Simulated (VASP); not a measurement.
# CaHI (P4/nmm) in VASP: single point with BLYP

Aim: the single point of CaHI with BLYP.

All numbers are computed with VASP 6.6.1; they aren't measurements. Logs are shortened: lines on timing, memory, paths and dates and some standing lists are left out, and cuts for length are marked.

## 1. The cell of the first run

The structure is tetragonal, space group P4/nmm (No. 129). The conventional cell has a = 4.071 Å, b = 4.071 Å, c = 8.941 Å, α = 90.00°, β = 90.00°, γ = 90.00°. Ca (site symmetry 4mm) has 4 H at 2.49 Å and 4 I at 3.23 Å within 3.3 Å. H (site symmetry -4m2) has 4 Ca at 2.49 Å and 4 H at 2.88 Å within 3.3 Å. I (site symmetry 4mm) has 5 Ca at 3.23 to 4.34 Å and 4 H at 3.55 Å and 8 I at 4.07 to 4.25 Å within 4.4 Å.

## 2. Single point, BLYP

INCAR reads:

```
SYSTEM = CaHI
  AGGAC = 1.0
  AGGAX = 1.0
  ALDAC = 0.0
  ALDAX = 1.0
  ALGO = Normal
  EDIFF = 1E-6
  ENCUT = 500
  GGA = B5
  GGA_COMPAT = .FALSE.
  ISIF = 2
  ISMEAR = 0
  LASPH = .TRUE.
  LCHARG = .FALSE.
  LREAL = .FALSE.
  LWAVE = .FALSE.
  NBANDS = 27
  NELM = 120
  PREC = Accurate
  SIGMA = 0.01
```

KPOINTS reads:

```
k-points
0
G
  6 6 2
  0 0 0
```

POSCAR reads:

```
CaHI
1.0
    4.0710000000      0.0000000000      0.0000000000
    0.0000000000      4.0710000000      0.0000000000
    0.0000000000      0.0000000000      8.9410000000
Ca H I
2 2 2
Direct
    0.0000000000      0.5000000000      0.1600000000
    0.5000000000      0.0000000000      0.8400000000
    0.0000000000      0.0000000000      0.0000000000
    0.5000000000      0.5000000000      0.0000000000
    0.0000000000      0.5000000000      0.6750000000
    0.5000000000      0.0000000000      0.3250000000
```

Potentials or basis: VASP PAW PBE potentials, release 64 (Ca_sv, H, I).

Command:

```bash
$ cat potpaw_PBE.64/Ca_sv/POTCAR potpaw_PBE.64/H/POTCAR potpaw_PBE.64/I/POTCAR > POTCAR
$ mpirun -np 1 vasp_std > vasp.out
```

OUTCAR:

```text
SYSTEM = CaHI
   EDIFF = 1E-6
   ENCUT = 500
   GGA = B5
   ISIF = 2
   ISMEAR = 0
   LASPH = .TRUE.
   LREAL = .FALSE.
   NELM = 120
   PREC = Accurate

 ion  position               nearest neighbor table
   1  0.000  0.500  0.160-   6 3.23   6 3.23   6 3.23   6 3.23
   2  0.500  0.000  0.840-   5 3.23   5 3.23   5 3.23   5 3.23
   3  0.000  0.000  0.000-
   4  0.500  0.500  0.000-
   5  0.000  0.500  0.675-   2 3.23   2 3.23   2 3.23   2 3.23
   6  0.500  0.000  0.325-   1 3.23   1 3.23   1 3.23   1 3.23

  LATTYP: Found a simple tetragonal cell.
 ALAT       =     4.0710000000
 C/A-ratio  =     2.1962662736

  Lattice vectors:

 A1 = (   4.0710000000,   0.0000000000,   0.0000000000)
 A2 = (   0.0000000000,   4.0710000000,   0.0000000000)
 A3 = (   0.0000000000,   0.0000000000,   8.9410000000)

Analysis of symmetry for initial positions (statically):
=====================================================================
 Subroutine PRICEL returns:
 Original cell was already a primitive cell.

 Routine SETGRP: Setting up the symmetry group for a
 simple tetragonal supercell.

 Subroutine GETGRP returns: Found 16 space group operations
 (whereof  8 operations were pure point group operations)
 out of a pool of 16 trial point group operations.

The static configuration has the point symmetry D_2d.
 The point group associated with its full space group is D_4h.

Analysis of symmetry for dynamics (positions and initial velocities):
=====================================================================
 Subroutine PRICEL returns:
 Original cell was already a primitive cell.

 Routine SETGRP: Setting up the symmetry group for a
 simple tetragonal supercell.

 Subroutine GETGRP returns: Found 16 space group operations
 (whereof  8 operations were pure point group operations)
 out of a pool of 16 trial point group operations.

The dynamic configuration has the point symmetry D_2d.
 The point group associated with its full space group is D_4h.

 Subroutine INISYM returns: Found 16 space group operations
 (whereof  8 operations are pure point group operations),
 and found     1 'primitive' translations

----------------------------------------------------------------------------------------

                                     Primitive cell

  volume of cell :     148.1796

  direct lattice vectors                    reciprocal lattice vectors
     4.071000000  0.000000000  0.000000000     0.245639892  0.000000000  0.000000000
     0.000000000  4.071000000  0.000000000     0.000000000  0.245639892  0.000000000
     0.000000000  0.000000000  8.941000000     0.000000000  0.000000000  0.111844313

  length of vectors
     4.071000000  4.071000000  8.941000000     0.245639892  0.245639892  0.111844313

  position of ions in fractional coordinates (direct lattice)
     0.000000000  0.500000000  0.160000000
     0.500000000  0.000000000  0.840000000
     0.000000000  0.000000000  0.000000000
     0.500000000  0.500000000  0.000000000
     0.000000000  0.500000000  0.675000000
     0.500000000  0.000000000  0.325000000

  ion indices of the primitive-cell ions
   primitive index   ion index
                 1           1
                 2           2
                 3           3
                 4           4
                 5           5
                 6           6

----------------------------------------------------------------------------------------

 KPOINTS: k-points

Automatic generation of k-mesh.
 Grid dimensions read from file:
 generate k-points for:    6    6    2

 Generating k-lattice:

  Cartesian coordinates                     Fractional coordinates (reciprocal lattice)
     0.040939982  0.000000000  0.000000000     0.166666667  0.000000000  0.000000000
     0.000000000  0.040939982  0.000000000     0.000000000  0.166666667  0.000000000
     0.000000000  0.000000000  0.055922156     0.000000000  0.000000000  0.500000000

  Length of vectors
     0.040939982  0.040939982  0.055922156

  Shift w.r.t. Gamma in fractional coordinates (k-lattice)
     0.000000000  0.000000000  0.000000000

 Subroutine IBZKPT returns following result:
 ===========================================

 Found     20 irreducible k-points:

 Following reciprocal coordinates:
            Coordinates               Weight
  0.000000  0.000000  0.000000      1.000000
  0.166667  0.000000  0.000000      4.000000
  0.333333  0.000000  0.000000      4.000000
  0.500000  0.000000  0.000000      2.000000
  0.166667  0.166667  0.000000      4.000000
  0.333333  0.166667  0.000000      8.000000
[... 12 lines left out ...]
  0.500000  0.333333  0.500000      4.000000
  0.500000  0.500000  0.500000      1.000000
   k-points           NKPTS =     20   k-points in BZ     NKDIM =     20   number of bands    NBANDS=     27
   number of dos      NEDOS =    301   number of ions     NIONS =      6
   total plane-waves  NPLWV =  63000
   dimension x,y,z NGX =    30 NGY =   30 NGZ =   70
   dimension x,y,z NGXF=    60 NGYF=   60 NGZF=  140
   ions per type =               2   2   2
   NGX,Y,Z   is equivalent  to a cutoff of  12.25, 12.25, 13.02 a.u.
   NGXF,Y,Z  is equivalent  to a cutoff of  24.50, 24.50, 26.03 a.u.
 SYSTEM =  CaHI
   PREC   = accura    normal or accurate (medium, high low for compatibility)
   ISTART =      0    job   : 0-new  1-cont  2-samecut
   ICHARG =      2    charge: 1-file 2-atom 10-const
   ISPIN  =      1    spin polarized calculation?
   LNONCOLLINEAR =      F non collinear calculations
   LSORBIT =      F    spin-orbit coupling
   LASPH  =      T    aspherical Exc in radial PAW
   ENCUT  =  500.0 eV  36.75 Ry    6.06 a.u.   7.42  7.42 16.30*2*pi/ulx,y,z
   NELM   =    120;   NELMIN=  2; NELMDL= -5     # of ELM steps
   EDIFF  = 0.1E-05   stopping-criterion for ELM
   LREAL  =      F    real-space projection
   EDIFFG = 0.1E-04   stopping-criterion for IOM
   NSW    =      0    number of steps for IOM
   IBRION =     -1    ionic relax: 0-MD 1-quasi-New 2-CG
   NFREE  =      0    steps in history (QN), initial steepest desc. (CG)
   ISIF   =      2    stress and relaxation
   ISYM   =      2    0-nonsym 1-usesym 2-fastsym
   POTIM  = 0.5000    time-step for ionic-motion
   TEBEG  =    0.0;   TEEND  =   0.0 temperature during run
   PSTRESS=    0.0 pullay stress
   NELECT =      36.0000    total number of electrons
   NUPDOWN=      -1.0000    fix difference up-down
   EMIN   =  10.00;   EMAX   =-10.00  energy-range for DOS
   EFERMI =   0.00;   METHOD = LEGACY
   ISMEAR =     0;   SIGMA  =   0.01  broadening in eV -4-tet -1-fermi 0-gaus
   EFERMI_NEDOS =   21; number of points for ismear=-14 and -15
   IALGO  =     38    algorithm
   IMIX   =      4    mixing-type and parameters
     AMIX     =   0.40;   BMIX     =  1.00
     AMIX_MAG =   1.60;   BMIX_MAG =  1.00
  volume/ion in A,a.u.               =      24.70       166.66
  Fermi-wavevector in a.u.,A,eV,Ry     =   1.021518  1.930390 14.197680  1.043500
  Thomas-Fermi vector in A             =   2.155148
   LORBIT       =      0    0 simple, 1 ext, 2 COOP (PROOUT), +10 PAW based schemes
   GGA     = B5    functional components
   LHFCALC =     F    Hartree Fock is set to
   AEXX    =    0.0000 exact exchange contribution
   IVDW    =     0    specifies the selected vdW correction
   LEPSILON=     F    determine dielectric tensor
   LRPA    =     F    only Hartree local field effects (RPA)
 non-spin polarized calculation
 Gauss-broadening in eV      SIGMA  =   0.01
  energy-cutoff  :      500.00
  volume of cell :      148.18
 maximum number of plane-waves:      3809
 NGX is ok and might be reduce to    30
   NGX = 15   NGY = 15   NGZ = 33

 number of electron      36.0000003 magnetization

 Free energy of the ion-electron system (eV)
  ---------------------------------------------------
  ext. energy  EPLUGINS =         0.00000000
  ---------------------------------------------------
  free energy    TOTEN  =       -18.42838744 eV

  energy without entropy =      -18.42838744  energy(sigma->0) =      -18.42838744

 E-fermi :   2.4613     XC(G=0):  -8.0136

 val. band max:        2.3376192052   @ k =   0.0000   0.0000   0.5000
 cond. band min:       5.7058939486   @ k =   0.0000   0.0000   0.5000
 fundamental gap:      3.3682747433
 Fermi energy:         2.4613064803

 k-point     1 :       0.0000    0.0000    0.0000
  band No.  band energies     occupation
      1     -37.3878      2.00000
      2     -37.3822      2.00000
      3     -18.5388      2.00000
      4     -18.4910      2.00000
      5     -18.4587      2.00000
      6     -18.4587      2.00000
[... 19 lines left out ...]
     26       7.7191      0.00000
     27       7.8049      0.00000

 k-point     2 :       0.1667    0.0000    0.0000
  band No.  band energies     occupation
      1     -37.3867      2.00000
      2     -37.3819      2.00000
      3     -18.5342      2.00000
      4     -18.4975      2.00000
      5     -18.4671      2.00000
      6     -18.4572      2.00000
[... 19 lines left out ...]
     26       8.1023      0.00000
     27       8.1757      0.00000

 k-point     3 :       0.3333    0.0000    0.0000
  band No.  band energies     occupation
      1     -37.3842      2.00000
      2     -37.3814      2.00000
      3     -18.5271      2.00000
      4     -18.5175      2.00000
      5     -18.4845      2.00000
      6     -18.4785      2.00000
[... 19 lines left out ...]
     26       7.8171      0.00000
     27       8.2895      0.00000

 k-point     4 :       0.5000    0.0000    0.0000
  band No.  band energies     occupation
      1     -37.3821      2.00000
      2     -37.3821      2.00000
      3     -18.5290      2.00000
      4     -18.5290      2.00000
      5     -18.4876      2.00000
      6     -18.4876      2.00000
[... 19 lines left out ...]
     26       8.0282      0.00000
     27       8.3114      0.00000

 k-point     5 :       0.1667    0.1667    0.0000
  band No.  band energies     occupation
      1     -37.3857      2.00000
      2     -37.3815      2.00000
      3     -18.5299      2.00000
      4     -18.4988      2.00000
      5     -18.4727      2.00000
      6     -18.4611      2.00000
[... 19 lines left out ...]
     26       8.0456      0.00000
     27       8.3842      0.00000

 k-point     6 :       0.3333    0.1667    0.0000
  band No.  band energies     occupation
      1     -37.3833      2.00000
      2     -37.3809      2.00000
      3     -18.5231      2.00000
      4     -18.5128      2.00000
      5     -18.4848      2.00000
      6     -18.4828      2.00000
[... 324 lines left out ...]
      1     -37.3814      2.00000
      2     -37.3814      2.00000
      3     -18.5244      2.00000
      4     -18.5244      2.00000
      5     -18.4887      2.00000
      6     -18.4887      2.00000
[... 19 lines left out ...]
     26       8.1752      0.00000
     27       8.3996      0.00000

 k-point    18 :       0.3333    0.3333    0.5000
  band No.  band energies     occupation
      1     -37.3814      2.00000
      2     -37.3800      2.00000
      3     -18.5161      2.00000
      4     -18.5033      2.00000
      5     -18.5007      2.00000
      6     -18.4908      2.00000
[... 19 lines left out ...]
     26       8.3062      0.00000
     27       8.4156      0.00000

 k-point    19 :       0.5000    0.3333    0.5000
  band No.  band energies     occupation
      1     -37.3800      2.00000
      2     -37.3800      2.00000
      3     -18.5151      2.00000
      4     -18.5151      2.00000
      5     -18.4956      2.00000
      6     -18.4956      2.00000
[... 19 lines left out ...]
     26       8.3503      0.00000
     27       8.4760      0.00000

 k-point    20 :       0.5000    0.5000    0.5000
  band No.  band energies     occupation
      1     -37.3793      2.00000
      2     -37.3793      2.00000
      3     -18.5148      2.00000
      4     -18.5148      2.00000
      5     -18.4978      2.00000
      6     -18.4978      2.00000
[... 19 lines left out ...]
     26       8.4627      0.00000
     27       8.5029      0.00000

------------------------ aborting loop because EDIFF is reached ----------------------------------------

  FORCE on cell =-STRESS in cart. coord.  units (eV):
  Direction    XX          YY          ZZ          XY          YZ          ZX
  --------------------------------------------------------------------------------------
  -------------------------------------------------------------------------------------
  Total        0.6949749      0.6949749      0.2976614      0.0000000      0.0000000      0.0000000
  in kB        7.5143501      7.5143501      3.2184358      0.0000000      0.0000000      0.0000000
  external PRESSURE =       6.0823787 kB  Pullay stress =       0.0000000 kB

 VOLUME and BASIS-vectors are now :
 -----------------------------------------------------------------------------
  energy-cutoff  :      500.00
  volume of cell :      148.18
      direct lattice vectors                 reciprocal lattice vectors
     4.071000000  0.000000000  0.000000000     0.245639892  0.000000000  0.000000000
     0.000000000  4.071000000  0.000000000     0.000000000  0.245639892  0.000000000
     0.000000000  0.000000000  8.941000000     0.000000000  0.000000000  0.111844313

 POSITION                                       TOTAL-FORCE (eV/Angst)
 -----------------------------------------------------------------------------------
      0.00000      2.03550      1.43056         0.000000     -0.000000     -0.991040
      2.03550      0.00000      7.51044         0.000000      0.000000      0.991040
      0.00000      0.00000      0.00000         0.000000     -0.000000     -0.000000
      2.03550      2.03550      0.00000        -0.000000      0.000000     -0.000000
      0.00000      2.03550      6.03517        -0.000000     -0.000000     -0.113533
      2.03550      0.00000      2.90583         0.000000      0.000000      0.113533
 -----------------------------------------------------------------------------------
    total drift:                                0.000000      0.000000      0.000000

  FREE ENERGIE OF THE ION-ELECTRON SYSTEM (eV)
  ---------------------------------------------------
  free  energy   TOTEN  =       -18.4283874431 eV

  energy  without entropy=      -18.4283874431  energy(sigma->0) =      -18.42838744
```

It took 1.9 min on 1 thread of Intel Xeon 8481C, shared host; peak memory 0.28 GiB.

Results:

- Free energy: -18.4284 eV
- Pressure: 0.6 GPa
- Largest force: 0.991 eV/Å
- Band gap on the k mesh: 3.37 eV

Forces in eV/Å, atoms in the order of the input:
```
Ca   0.000  0.000 -0.991
Ca   0.000  0.000  0.991
H    0.000  0.000  0.000
H    0.000  0.000  0.000
I    0.000  0.000 -0.114
I    0.000  0.000  0.114
```

Caveat: the PAW data sets were made with another functional, which shifts forces and pressure a little; spin-orbit coupling is left out, which moves the levels of the heavy elements. As with any semilocal functional, this BLYP gap is likely too small.
